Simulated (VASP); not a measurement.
# Rb2NaFeF6 (Fm-3m) in VASP: electric field gradients with PBEsol+U

Aim: the electric field gradients of Rb2NaFeF6 with PBEsol+U.

Everything below comes from runs of VASP 6.6.1. Logs are shortened: lines on timing, memory, paths and dates and some standing lists are left out, and cuts for length are marked.

## 1. Starting point

Symmetry: Fm-3m, No. 225, cubic system. The conventional cell has a = 8.462 Å, b = 8.462 Å, c = 8.462 Å, α = 90.00°, β = 90.00°, γ = 90.00°. Around Rb (site symmetry -43m) lie 12 F at 3.00 Å. Around Fe (site symmetry m-3m) lie 6 F at 1.95 Å. Na (site symmetry m-3m) has 6 F at 2.28 Å as nearest neighbours. F (site symmetry 4mm) is surrounded by 1 Fe at 1.95 Å.

The cell comes from a database or a generator and needn't be the stable form of this composition.

## 2. Electric field gradients, PBEsol+U, collinear spin, typed start

INCAR

```
SYSTEM = Rb2NaFeF6
ALGO     = Normal         ! electronic algorithm
EDIFF    = 1E-8           ! SCF threshold, eV
ENCUT    = 520            ! plane-wave cutoff, eV
GGA      = PS             ! functional
ISIF     = 2              ! what is computed and relaxed
ISMEAR   = -1             ! smearing method
ISPIN    = 2              ! spin polarisation
KPAR     = 4            
LASPH    = .True.         ! aspherical terms in the spheres
LCHARG   = .False.        ! write CHGCAR
LDAU     = .True.         ! DFT+U
LDAUJ    = 0 0 0 0      
LDAUL    = -1 2 -1 -1     ! shell
LDAUPRINT= 1            
LDAUTYPE = 2            
LDAUU    = 0 4 0 0        ! U, eV
LEFG     = .True.       
LMAXMIX  = 4              ! l up to which the mixer works
LORBIT   = 11             ! projections on sites
LREAL    = Auto         
LWAVE    = .False.        ! write WAVECAR
MAGMOM   = 0 0 0 0 5 5 0 0 0 0 0 0 0 0 0 0 0 0 0 0 ! initial moments
NBANDS   = 95             ! bands
NELM     = 150            ! most SCF steps
PREC     = Accurate       ! precision mode
SIGMA    = 0.02           ! smearing width, eV
```

KPOINTS

```
k-points
0
Gamma
  4 4 4
  0 0 0
```

POSCAR

```
Rb2NaFeF6
1.0
    0.0000000000      8.4620000000      8.4620000000
    4.2310000000      0.0000000000      4.2310000000
    4.2310000000      4.2310000000      0.0000000000
Rb Fe Na F
4 2 2 12
Direct
    0.3750011463      0.7499992358      0.7499992358
    0.8750011463      0.7499992358      0.7499992358
    0.1249988537      0.2500007642      0.2500007642
    0.6249988537      0.2500007642      0.2500007642
    0.0000000000      0.0000000000      0.0000000000
    0.5000000000      0.0000000000      0.0000000000
    0.2500000000      0.5000000000      0.5000000000
    0.7500000000      0.5000000000      0.5000000000
    0.3847907881      0.7695823423      0.2304180407
    0.8847907881      0.7695823423      0.2304180407
    0.1152092119      0.2304176577      0.7695819593
    0.6152092119      0.2304176577      0.7695819593
    0.3847907881      0.2304180407      0.7695823423
    0.8847907881      0.2304180407      0.7695823423
    0.1152092119      0.7695819593      0.7695819593
    0.6152092119      0.7695819593      0.7695819593
    0.1152092119      0.7695819593      0.2304176577
    0.6152092119      0.7695819593      0.2304176577
    0.3847907881      0.2304180407      0.2304180407
    0.8847907881      0.2304180407      0.2304180407
```

Potentials or basis: VASP PAW PBE potentials, release 64 (Rb_sv, Fe, Na_pv, F).

Started as:

```
> cat potpaw_PBE.64/Rb_sv/POTCAR potpaw_PBE.64/Fe/POTCAR potpaw_PBE.64/Na_pv/POTCAR potpaw_PBE.64/F/POTCAR > POTCAR
> mpirun -np 4 vasp_std > vasp.out
```

OUTCAR:

```text
SYSTEM = Rb2NaFeF6
   EDIFF = 1E-8
   ENCUT = 520
   GGA = PS
   ISIF = 2
   ISMEAR = -1
   ISPIN = 2
   LASPH = .True.
   LORBIT = 11
   LREAL = Auto
   NELM = 150
   PREC = Accurate

 ion  position               nearest neighbor table
   1  0.375  0.750  0.750-  18 3.00  12 3.00  16 3.00  13 3.00   9 3.00  19 3.00  19 3.00  13 3.00
                             9 3.00  15 3.00  11 3.00  17 3.00   8 3.66   6 3.66   6 3.66   6 3.66
   2  0.875  0.750  0.750-  17 3.00  11 3.00  15 3.00  14 3.00  10 3.00  20 3.00  20 3.00  14 3.00
                            10 3.00  16 3.00  12 3.00  18 3.00   7 3.66   5 3.66   5 3.66   5 3.66
   3  0.125  0.250  0.250-  10 3.00  14 3.00  20 3.00  17 3.00  11 3.00  15 3.00  15 3.00  11 3.00
                            17 3.00  19 3.00  13 3.00   9 3.00   8 3.66   5 3.66   5 3.66   5 3.66
   4  0.625  0.250  0.250-   9 3.00  13 3.00  19 3.00  18 3.00  12 3.00  16 3.00  16 3.00  12 3.00
                            18 3.00  20 3.00  14 3.00  10 3.00   7 3.66   6 3.66   6 3.66   6 3.66
   5  0.000  0.000  0.000-  15 1.95  20 1.95  14 1.95  10 1.95  17 1.95  11 1.95   2 3.66   3 3.66
                             3 3.66   2 3.66   2 3.66   3 3.66   1 3.66   4 3.66
   6  0.500  0.000  0.000-  16 1.95  19 1.95  13 1.95   9 1.95  18 1.95  12 1.95   1 3.66   4 3.66
                             4 3.66   1 3.66   1 3.66   4 3.66   3 3.66   2 3.66
   7  0.250  0.500  0.500-   9 2.28  11 2.28  13 2.28  17 2.28  15 2.28  19 2.28   2 3.66   4 3.66
                             3 3.66   1 3.66   3 3.66   3 3.66   1 3.66   1 3.66
   8  0.750  0.500  0.500-  10 2.28  12 2.28  14 2.28  18 2.28  16 2.28  20 2.28   1 3.66   3 3.66
                             2 3.66   4 3.66   4 3.66   4 3.66   2 3.66   2 3.66
   9  0.385  0.770  0.230-   6 1.95   7 2.28   4 3.00   1 3.00   1 3.00   3 3.00
  10  0.885  0.770  0.230-   5 1.95   8 2.28   3 3.00   2 3.00   2 3.00   4 3.00
  11  0.115  0.230  0.770-   5 1.95   7 2.28   2 3.00   3 3.00   3 3.00   1 3.00
  12  0.615  0.230  0.770-   6 1.95   8 2.28   1 3.00   4 3.00   4 3.00   2 3.00
  13  0.385  0.230  0.770-   6 1.95   7 2.28   4 3.00   1 3.00   1 3.00   3 3.00
  14  0.885  0.230  0.770-   5 1.95   8 2.28   3 3.00   2 3.00   2 3.00   4 3.00
  15  0.115  0.770  0.770-   5 1.95   7 2.28   2 3.00   3 3.00   3 3.00   1 3.00
  16  0.615  0.770  0.770-   6 1.95   8 2.28   1 3.00   4 3.00   4 3.00   2 3.00
  17  0.115  0.770  0.230-   5 1.95   7 2.28   2 3.00   3 3.00   3 3.00   1 3.00
  18  0.615  0.770  0.230-   6 1.95   8 2.28   1 3.00   4 3.00   4 3.00   2 3.00
  19  0.385  0.230  0.230-   6 1.95   7 2.28   4 3.00   1 3.00   1 3.00   3 3.00
  20  0.885  0.230  0.230-   5 1.95   8 2.28   3 3.00   2 3.00   2 3.00   4 3.00

  LATTYP: Found a trigonal (rhomboedric) cell.
 ALAT       =    10.3637911017
 COS(alpha) =     0.8333333333

  Lattice vectors:

 A1 = (   4.2310000000,  -4.2310000000,  -8.4620000000)
 A2 = (   8.4620000000,  -4.2310000000,  -4.2310000000)
 A3 = (   4.2310000000,  -8.4620000000,  -4.2310000000)

Analysis of symmetry for initial positions (statically):
=====================================================================
 Subroutine PRICEL returns following result:

  LATTYP: Found a face centered cubic cell.
 ALAT       =     8.4620000000
[... 12 lines left out ...]
 Subroutine GETGRP returns: Found 12 space group operations
 (whereof 12 operations were pure point group operations)
 out of a pool of 12 trial point group operations.

The static configuration has the point symmetry D_3d.

Analysis of symmetry for dynamics (positions and initial velocities):
=====================================================================
 Subroutine PRICEL returns following result:

  LATTYP: Found a face centered cubic cell.
 ALAT       =     8.4620000000
[... 12 lines left out ...]
 Subroutine GETGRP returns: Found 12 space group operations
 (whereof 12 operations were pure point group operations)
 out of a pool of 12 trial point group operations.

The dynamic configuration has the point symmetry D_3d.

Analysis of structural, dynamic, and magnetic symmetry:
=====================================================================
 Subroutine PRICEL returns following result:

  LATTYP: Found a face centered cubic cell.
 ALAT       =     8.4620000000
[... 12 lines left out ...]
 Subroutine GETGRP returns: Found 12 space group operations
 (whereof 12 operations were pure point group operations)
 out of a pool of 12 trial point group operations.

The overall configuration has the point symmetry D_3d.

 Subroutine INISYM returns: Found 12 space group operations
 (whereof 12 operations are pure point group operations),
[... 228 lines left out ...]
 spin component 1

 k-point     1 :       0.0000    0.0000    0.0000
  band No.  band energies     occupation
      1     -24.5906      1.00000
      2     -24.5270      1.00000
      3     -24.5246      1.00000
      4     -24.4879      1.00000
      5     -22.2429      1.00000
      6     -22.1524      1.00000
[... 1159 lines left out ...]
     86       7.8724      0.00000
     87       8.0760      0.00000
 Fermi energy:        -1.1668187012

 spin component 2

 k-point     1 :       0.0000    0.0000    0.0000
  band No.  band energies     occupation
      1     -24.5860      1.00000
      2     -24.5255      1.00000
      3     -24.5235      1.00000
      4     -24.4877      1.00000
      5     -22.0682      1.00000
      6     -21.9664      1.00000
[... 1159 lines left out ...]
     86       8.1531      0.00000
     87       8.1532      0.00000
 [bands above 87 left out]

------------------------ aborting loop because EDIFF is reached ----------------------------------------

  FORCE on cell =-STRESS in cart. coord.  units (eV):
  Direction    XX          YY          ZZ          XY          YZ          ZX
  --------------------------------------------------------------------------------------
  -------------------------------------------------------------------------------------
  Total       -1.7780584     -1.7780584     -1.7780584      0.0013835     -0.0013835      0.0013835
  in kB       -9.4030239     -9.4030239     -9.4030239      0.0073163     -0.0073163      0.0073163
  external PRESSURE =      -9.4030239 kB  Pullay stress =       0.0000000 kB

 VOLUME and BASIS-vectors are now :
 -----------------------------------------------------------------------------
  energy-cutoff  :      520.00
  volume of cell :      302.96
      direct lattice vectors                 reciprocal lattice vectors
     0.000000000  8.462000000  8.462000000    -0.059087686  0.059087686  0.059087686
     4.231000000  0.000000000  4.231000000     0.118175372 -0.118175372  0.118175372
     4.231000000  4.231000000  0.000000000     0.118175372  0.118175372 -0.118175372

 POSITION                                       TOTAL-FORCE (eV/Angst)
 -----------------------------------------------------------------------------------
      6.34649      6.34651      6.34651        -0.000060      0.000060      0.000060
      6.34649     10.57751     10.57751        -0.000060      0.000060      0.000060
      2.11551      2.11549      2.11549         0.000060     -0.000060     -0.000060
      2.11551      6.34649      6.34649         0.000060     -0.000060     -0.000060
      0.00000      0.00000      0.00000        -0.000000     -0.000000     -0.000000
      0.00000      4.23100      4.23100        -0.000000     -0.000000     -0.000000
[... 12 lines left out ...]
      1.94980      4.23100      4.23100        -0.187522      0.000181      0.000181
      1.94980      8.46200      8.46200        -0.187522      0.000181      0.000181
 -----------------------------------------------------------------------------------
    total drift:                               -0.000000     -0.000000      0.000000

  FREE ENERGIE OF THE ION-ELECTRON SYSTEM (eV)
  ---------------------------------------------------
  free  energy   TOTEN  =       -98.0082072531 eV

  energy  without entropy=      -98.0082072531  energy(sigma->0) =      -98.00820725

 Electric field gradients (V/A^2)
---------------------------------------------------------------------
 ion       V_xx      V_yy      V_zz      V_xy      V_xz      V_yz
---------------------------------------------------------------------
   1      -0.000     0.000     0.000    -0.001    -0.001     0.002
   2      -0.000     0.000     0.000    -0.001    -0.001     0.002
   3      -0.000     0.000     0.000    -0.001    -0.001     0.002
   4      -0.000     0.000     0.000    -0.001    -0.001     0.002
   5       0.001    -0.001    -0.001    -0.001    -0.001     0.001
   6       0.001    -0.001    -0.001    -0.001    -0.001     0.001
[... 12 lines left out ...]
  19      64.971   -32.485   -32.485    -0.002    -0.002     0.001
  20      64.971   -32.485   -32.485    -0.002    -0.002     0.001
---------------------------------------------------------------------

 Electric field gradients after diagonalization (V/A^2)
 (convention: |V_zz| > |V_xx| > |V_yy|)
----------------------------------------------------------------------
 ion       V_xx      V_yy      V_zz     asymmetry (V_yy - V_xx)/ V_zz
----------------------------------------------------------------------
   1      -0.002    -0.001     0.002       0.337
   2      -0.002    -0.001     0.002       0.337
   3      -0.002    -0.001     0.002       0.337
   4      -0.002    -0.001     0.002       0.337
   5       0.002     0.000    -0.002       0.897
   6       0.002     0.000    -0.002       0.897
[... 12 lines left out ...]
  19     -32.487   -32.484    64.971       0.000
  20     -32.487   -32.484    64.971       0.000
----------------------------------------------------------------------

           NMR quadrupolar parameters

 Cq : quadrupolar parameter    Cq=e*Q*V_zz/h
 eta: asymmetry parameters     (V_yy - V_xx)/ V_zz
 Q  : nuclear electric quadrupole moment in mb (millibarn)
----------------------------------------------------------------------
 ion       Cq(MHz)       eta       Q (mb)
----------------------------------------------------------------------
   1       0.000       0.337       1.000
   2       0.000       0.337       1.000
   3       0.000       0.337       1.000
   4       0.000       0.337       1.000
   5      -0.000       0.897       1.000
   6      -0.000       0.897       1.000
[... 12 lines left out ...]
  19       0.157       0.000       1.000
  20       0.157       0.000       1.000
----------------------------------------------------------------------

 total charge

# of ion       s       p       d       tot
------------------------------------------
    1        1.935   5.359   0.021   7.315
    2        1.935   5.359   0.021   7.315
    3        1.935   5.359   0.021   7.315
    4        1.935   5.359   0.021   7.315
    5        0.362   0.544   5.763   6.669
    6        0.362   0.544   5.763   6.669
[... 12 lines left out ...]
   19        1.732   4.350   0.000   6.082
   20        1.732   4.350   0.000   6.082
--------------------------------------------------
tot         29.337  86.707  11.611 127.655

 magnetization (x)

# of ion       s       p       d       tot
------------------------------------------
    1        0.000   0.000  -0.000   0.000
    2        0.000   0.000  -0.000   0.000
    3        0.000   0.000  -0.000   0.000
    4        0.000   0.000  -0.000   0.000
    5        0.014   0.019   4.364   4.397
    6        0.014   0.019   4.364   4.397
[... 12 lines left out ...]
   19        0.002   0.086   0.000   0.088
   20        0.002   0.086   0.000   0.088
--------------------------------------------------
tot          0.062   1.070   8.727   9.860
```

Wall time 12 min (4 MPI ranks of Intel Xeon Platinum 8488C (Sapphire Rapids), shared host); peak memory 0.95 GiB.

Results:

| Quantity | Value |
| --- | --- |
| Free energy | -98.0082 eV |
| Pressure | -0.9 GPa |
| Largest force | 0.188 eV/Å |
| Band gap on the k mesh | 3.56 eV |
| Net moment | 10.00 μB per cell |
| Site moments | Rb +0.00; Fe +4.40; Na +0.01; F +0.09 μB |
| Valence electrons inside the program's atomic spheres | Rb 7.32; Fe 6.67; Na 6.04; F 6.08 |

Forces on the atoms (eV/Å):
```
Rb   0.000  0.000  0.000
Rb   0.000  0.000  0.000
Rb   0.000  0.000  0.000
Rb   0.000  0.000  0.000
Fe   0.000  0.000  0.000
Fe   0.000  0.000  0.000
Na   0.000  0.000  0.000
Na   0.000  0.000  0.000
F    0.000  0.000  0.188
F    0.000  0.000  0.188
F    0.000  0.000 -0.188
F    0.000  0.000 -0.188
F    0.000  0.188  0.000
F    0.000  0.188  0.000
F    0.188  0.000  0.000
F    0.188  0.000  0.000
F    0.000 -0.188  0.000
F    0.000 -0.188  0.000
F   -0.188  0.000  0.000
F   -0.188  0.000  0.000
```

Electric field gradients, principal values (V/Å²):
```
atom      Vxx      Vyy     Vzz
1 Rb   -0.001   -0.002   0.002
2 Rb   -0.001   -0.002   0.002
3 Rb   -0.001   -0.002   0.002
4 Rb   -0.001   -0.002   0.002
5 Fe    0.000   -0.002   0.002
6 Fe    0.000   -0.002   0.002
7 Na    0.000   -0.004   0.004
8 Na    0.000   -0.004   0.004
 9 F  -32.485  -32.494  64.979
10 F  -32.485  -32.494  64.979
11 F  -32.485  -32.494  64.979
12 F  -32.485  -32.494  64.979
13 F  -32.485  -32.494  64.979
14 F  -32.485  -32.494  64.979
15 F  -32.484  -32.487  64.971
16 F  -32.484  -32.487  64.971
17 F  -32.485  -32.494  64.979
18 F  -32.485  -32.494  64.979
19 F  -32.484  -32.487  64.971
20 F  -32.484  -32.487  64.971
```

Eigenvalues of the final occupation matrices:
| site | spin | trace | eigenvalues |
| --- | --- | --- | --- |
| site 5 d | 1 | 5.08 | 0.98 0.98 0.98 1.06 1.06 |
| site 5 d | 2 | 0.71 | 0.07 0.07 0.07 0.24 0.24 |
| site 6 d | 1 | 5.08 | 0.98 0.98 0.98 1.06 1.06 |
| site 6 d | 2 | 0.71 | 0.07 0.07 0.07 0.24 0.24 |

Caveat: the PAW data sets were made with another functional, which shifts forces and pressure a little.
